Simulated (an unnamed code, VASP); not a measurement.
## PIr2: VASP beside the unnamed code

Wanted: the spread between two codes on one cell, functional and k mesh.

Method: plane waves, with VASP 6.6.1 beside it; relaxation of cell and atoms at r2SCAN with rVV10, in the unnamed code.

The database entry behind the starting cell differs from later determinations by our own check (0.1 to 0.3 % short, probably kX units), so it need not match the best structure at ambient conditions.

## 1. The structure

The structure is cubic, space group Fm-3m (No. 225). The conventional cell has a = 5.535 Å, b = 5.535 Å, c = 5.535 Å, α = 90.00°, β = 90.00°, γ = 90.00°. Nearest to Ir lie 4 P at 2.40 Å. Nearest to P lie 8 Ir at 2.40 Å. Farther neighbours are not listed.

## 2. The unnamed code: relaxation of cell and atoms, r2SCAN with rVV10

The unnamed code runs on its default PAW (the set named soft_2) files.

The relaxed volume is the usual yardstick between codes: its relative difference is about their pressure difference at one cell divided by the bulk modulus.

Contents of input.yaml:

```yaml
crystal:
  lattice:
    - [0.0, 2.7675, 2.7675]
    - [2.7675, 0.0, 2.7675]
    - [2.7675, 2.7675, 0.0]
  atoms:
    - { symbol: Ir, position: [0.75, 0.75, 0.75] }
    - { symbol: Ir, position: [0.25, 0.25, 0.25] }
    - { symbol: P, position: [0.0, 0.0, 0.0] }
hamiltonian:
  xc: r2scan
  pseudopotentials: { kind: paw }
  dispersion: rvv10
kpoints:
  mp_grid: { grid: [8, 8, 8] }
scf:
  occupations: { method: methfessel_paxton, width: 0.1 }
relax:
  f_tol: 0.01
  max_steps: 60
  cell: { stress_tol: 0.05 }
output:
  forces: true
  stress: true
```

Run with:

```
$ dft run input.yaml --threads 4 --pin off --max-ram 9216MiB --backend cpu --events-out ev --progress --plain --runs-dir out
```

Numbers of over 12 decimals in the logs are rounded to 6 here.

The program printed:

```text
Engine: dft, aarch64-unknown-linux-gnu
Pseudopotentials: kind: paw
Pseudopotential: Ir, paw, valence charge 17, recommended cutoff 500 eV (meta_gga), Ir.paw
Pseudopotential: P, paw, valence charge 5, recommended cutoff 500 eV (meta_gga), P.paw
Functional definition: r2SCAN+rVV10
  parameter k0 = 0.174
  parameter k1 = 0.065
  parameter a1 = 4.9479
  exchange = r2scan_x(k0 = k0, k1 = k1, a1 = a1)
  correlation = r2scan_c + rvv10(11.95, 0.0093)
Crystal: 3 atoms, lattice volume = 42.393 Å³
Basis set: ecut = 500 eV, 1067 PW (Γ), exchange–correlation on 128×128×128 points (64 copies of the dense FFT grid, shifted against one another)
Bands: 24, of which v1, the nominal top of the filled ones, is band 20 counted from 1 (19 counted from 0)
Symmetry: 48 space group operations
Space group: Fm-3m (ITA 225), of the structure as read, at distance tolerance 3.5e-5 Å
k-points: 29 of 512
Non-local potential: Ir, projectors of the file, l = 0: 3, l = 1: 2, l = 2: 2, l = 3: 1
Non-local potential: P, projectors of the file, l = 0: 2, l = 1: 2, l = 2: 2
PAW form: soft (Blöchl's): semilocal exchange-correlation on the pseudo side does not see the compensation charge
rVV10 density: all electrons in the spheres
PAW frozen core: Ir, regenerated for the run's functional (the file was generated under x = pbe(κ = 0.804, μ = 0.219515), c = pbe(β = 0.066725))
PAW frozen core: P, regenerated for the run's functional (the file was generated under x = pbe(κ = 0.804, μ = 0.219515), c = pbe(β = 0.066725))
PAW one-centre angular grid: Ir, 590 points (default); XC on 160 Gauss nodes
PAW one-centre angular grid: P, 302 points (default); XC on 160 Gauss nodes
Initial density: superposition of atomic densities (neutral atoms: chi_scale 0, normalization atom), corrected by the library's trained network
Initial wavefunctions: pseudopotential atomic-orbital guess
Functional: x = r2scan, c = r2scan + rvv10(b = 11.95, C = 0.0093); τ floored in thin density (d = 2e-4 eV/Å³)
SCF iter   1: F=—  HF=-24651.717064 eV  |F-HF|=—  |Δ(HF+E_count)|=         —  Δρ=1.33e-2  dr2=8.59e-2  dr2_τ=1.40e-1  ethr=1.77e-3  ⟨swp⟩=5.7  Hψ=3047  notcnv=0
preconditioner: auto → none  [insulator: Δε(μ)=0.112 eV  Ē_g=9.101 eV  σ=0.100 eV  W_gap=0.79  n_scr=14 (ndim 8)  ℏωp=27.4 eV  f_vac=0.002  D(μ)=0.40/eV (n_scr^D=0)  ε∞_Penn≈10.0]
SCF iter   2: F=—  HF=-24651.778814 eV  |F-HF|=—  |Δ(HF+E_count)|=   6.18e-2  S|Δr|=    0.00e0  Δρ=7.51e-3  dr2=2.84e-2  dr2_τ=8.93e-3  ethr=2.20e-4  ⟨swp⟩=2.0  Hψ=1353  notcnv=0  defer=10
SCF iter   3: F=—  HF=-24651.772108 eV  |F-HF|=—  |Δ(HF+E_count)|=   6.71e-3  S|Δr|=    0.00e0  Δρ=3.16e-3  dr2=1.48e-3  dr2_τ=2.45e-4  ethr=7.28e-5  ⟨swp⟩=2.0  Hψ=980  notcnv=0  defer=10
SCF iter   4: F=—  HF=-24651.772551 eV  |F-HF|=—  |Δ(HF+E_count)|=   4.43e-4  S|Δr|=    0.00e0  Δρ=3.96e-4  dr2=9.10e-5  dr2_τ=4.29e-6  ethr=3.79e-6  ⟨swp⟩=2.0  Hψ=1007  notcnv=0  defer=10
SCF iter   5: F=—  HF=-24651.772520 eV  |F-HF|=—  |Δ(HF+E_count)|=   3.10e-5  S|Δr|=    0.00e0  Δρ=1.44e-4  dr2=8.55e-6  dr2_τ=1.09e-6  ethr=2.33e-7  ⟨swp⟩=2.1  Hψ=991  notcnv=0  defer=10
SCF iter   6: F=—  HF=-24651.772519 eV  |F-HF|=—  |Δ(HF+E_count)|=   4.22e-7  S|Δr|=    0.00e0  Δρ=3.78e-5  dr2=3.00e-7  dr2_τ=1.16e-7  ethr=2.19e-8  ⟨swp⟩=2.0  Hψ=979  notcnv=0  defer=10
SCF iter   7: F=-24651.772520 eV  HF=-24651.772520 eV  |F-HF|=6.29e-10  |Δ(HF+E_count)|=   1.61e-7  S|Δr|=    0.00e0  Δρ=8.56e-6  dr2=2.22e-8  dr2_τ=1.37e-9  ethr=2.56e-10  ⟨swp⟩=4.8  Hψ=2375  notcnv=0
SCF 1 converged in 7 iterations: F = -24651.772520 eV  dr2 = 2.22e-8
  greatest PAW one-centre occupation: 1.002 electrons in one spin orbital (limit 2), on the Ir atom at site 1 (counted from 0), in its partial waves of l = 1
relax step   1: F+E_penalty+E_count = -24651.77251953 eV  Δ(F+E_penalty+E_count) = +0.000e0 eV  max|allowed force component| = 4.626e-17 eV/Å  Δτ_max = 0.0000 Å  P = -0.052 GPa  Ω = 42.393 Å³  (7 SCF iters, dr2 threshold 1.00e-7 eV, accepted)
[...]
relax step   2: F+E_penalty+E_count = -24651.77252589 eV  Δ(F+E_penalty+E_count) = -6.363e-6 eV  max|allowed force component| = 1.203e-16 eV/Å  Δτ_max = 0.0000 Å  P = +0.020 GPa  Ω = 42.383 Å³  energy of the carried Pulay correction = +5.390e-6 eV  (4 SCF iters, dr2 threshold 6.73e-9 eV, accepted)
[...]
relax step   3: F+E_penalty+E_count = -24651.77252588 eV  Δ(F+E_penalty+E_count) = +1.198e-8 eV  max|allowed force component| = 1.557e-16 eV/Å  Δτ_max = 0.0000 Å  P = +0.020 GPa  Ω = 42.383 Å³  stress off target by 2.04e-2 GPa  SCF on the basis re-selected at this cell (its energy is not comparable with the rows above)  (4 SCF iters)
basis re-selected at this cell: Δ(F+E_penalty+E_count) = +1.198e-8 eV, ΔP = -0.000 GPa vs the last step (what re-selecting the basis moved, of the pressure what is left beyond the Pulay correction that the steps carried, after the strain that the cell walked since its last selection, with what the two solves' SCF thresholds leave and, on support functions, any second-order correction that the steps lacked; it is no m [...]
SCF converged after 4 iterations
Stability not checked: this state was not tested for a lower state beside it, because cold or Methfessel-Paxton smearing, or corrected tetrahedra, fill the levels in a way that the test cannot read (fill_not_monotonic; see scf.lower_state_search)
Free energy (F): -24651.772526 eV
Harris-Foulkes:  -24651.772526 eV  (|F-HF|=7.28e-12)
Internal energy: -24651.774193 eV  (E = F + TS)
E sigma→0 (E₀):  -24651.772943 eV
Entropy (-TS):   0.001667 eV (0.556 meV/atom)
Fermi energy:    20.521723 eV
--- Per-component energies (eV) ---
  E_band       = -295.220616
  E_kinetic    = 1330.890238
  E_local      = -2870.929933  (includes V_loc(G=0)·N_el)
  E_nonlocal   = 178.798696
  E_hartree    = 1124.205414
  E_xc         = -567.304931
  E_vxc        = -738.667162  (∫ρ·V_xc dr)
  E_paw        = -19076.119981  (= ΣΔE_a)
  E_vpaw       = -488.748845  (= ΣTr[D̂ρ^β])
  E_aug_tail   = -0.000038  (compensation charges beyond the density's cutoff)
  E_vtau       = 45.025676  (kinetic-family band-sum trace: ∫τ·v_τ [+ j·A + Jᵃ·Aᵃ] dr)
  E_ewald      = -4770.589029
  E_core_change = -0.724629  (= ΣΔE_core)
  E_smearing   = 0.001667  (= −TS)
  E_closure    = 0.000000  (closes the sum)
  Σ components = -24651.772526   (vs F -24651.772526, Δ=0.00e0)
--- Forces (eV/Å), atoms counted from 1 ---
  atom   1  Ir     0.00000000     0.00000000     0.00000000
  atom   2  Ir    -0.00000000    -0.00000000    -0.00000000
  atom   3  P      0.00000000    -0.00000000     0.00000000
  max |Σ_I F_I| component: 5.55e-17 eV/Å
--- Stress (GPa, compression-positive) ---
        0.020376       0.000000       0.000000
        0.000000       0.020376       0.000000
        0.000000       0.000000       0.020376
  P = ⅓ Tr σ = 0.0204 GPa (0.204 kbar)
--- Relaxed structure (2 steps of the walk, 2 accepted, 1 SCFs on fresh bases) ---
  F+E_penalty+E_count = -24651.77252588 eV   max|allowed force component| = 1.557e-16 eV/Å   (the final SCF, on the basis selected at the relaxed cell)
  cell:  # Å, volume = 42.3830 Å³
    - [0, 2.767285, 2.767285]
    - [2.767285, 0, 2.767285]
    - [2.767285, 2.767285, 0]
  atoms:
    - { symbol: Ir, position: [0.750000, 0.750000, 0.750000] }
    - { symbol: Ir, position: [0.25, 0.25, 0.25] }
    - { symbol: P, position: [0, 0, 0] }
```

Elapsed: 3.6 s, on 4 threads of Arm Neoverse V2, shared host; peak memory 0.5 GiB.

(Continued in part 2 of 2.)

[Lines on the potential files, build, host, timing and source positions are cut from VASP's logs without a mark.]

[Logs are printed without paths, hosts, clocks, repeated set-up lines and the standing remarks that a program may print on its own settings, such as how far it seeks lower states.]

[Hosts, paths, dates, database ids (printed as entryN), source tags and the programs' standing remarks are cut or masked in the printed files.]
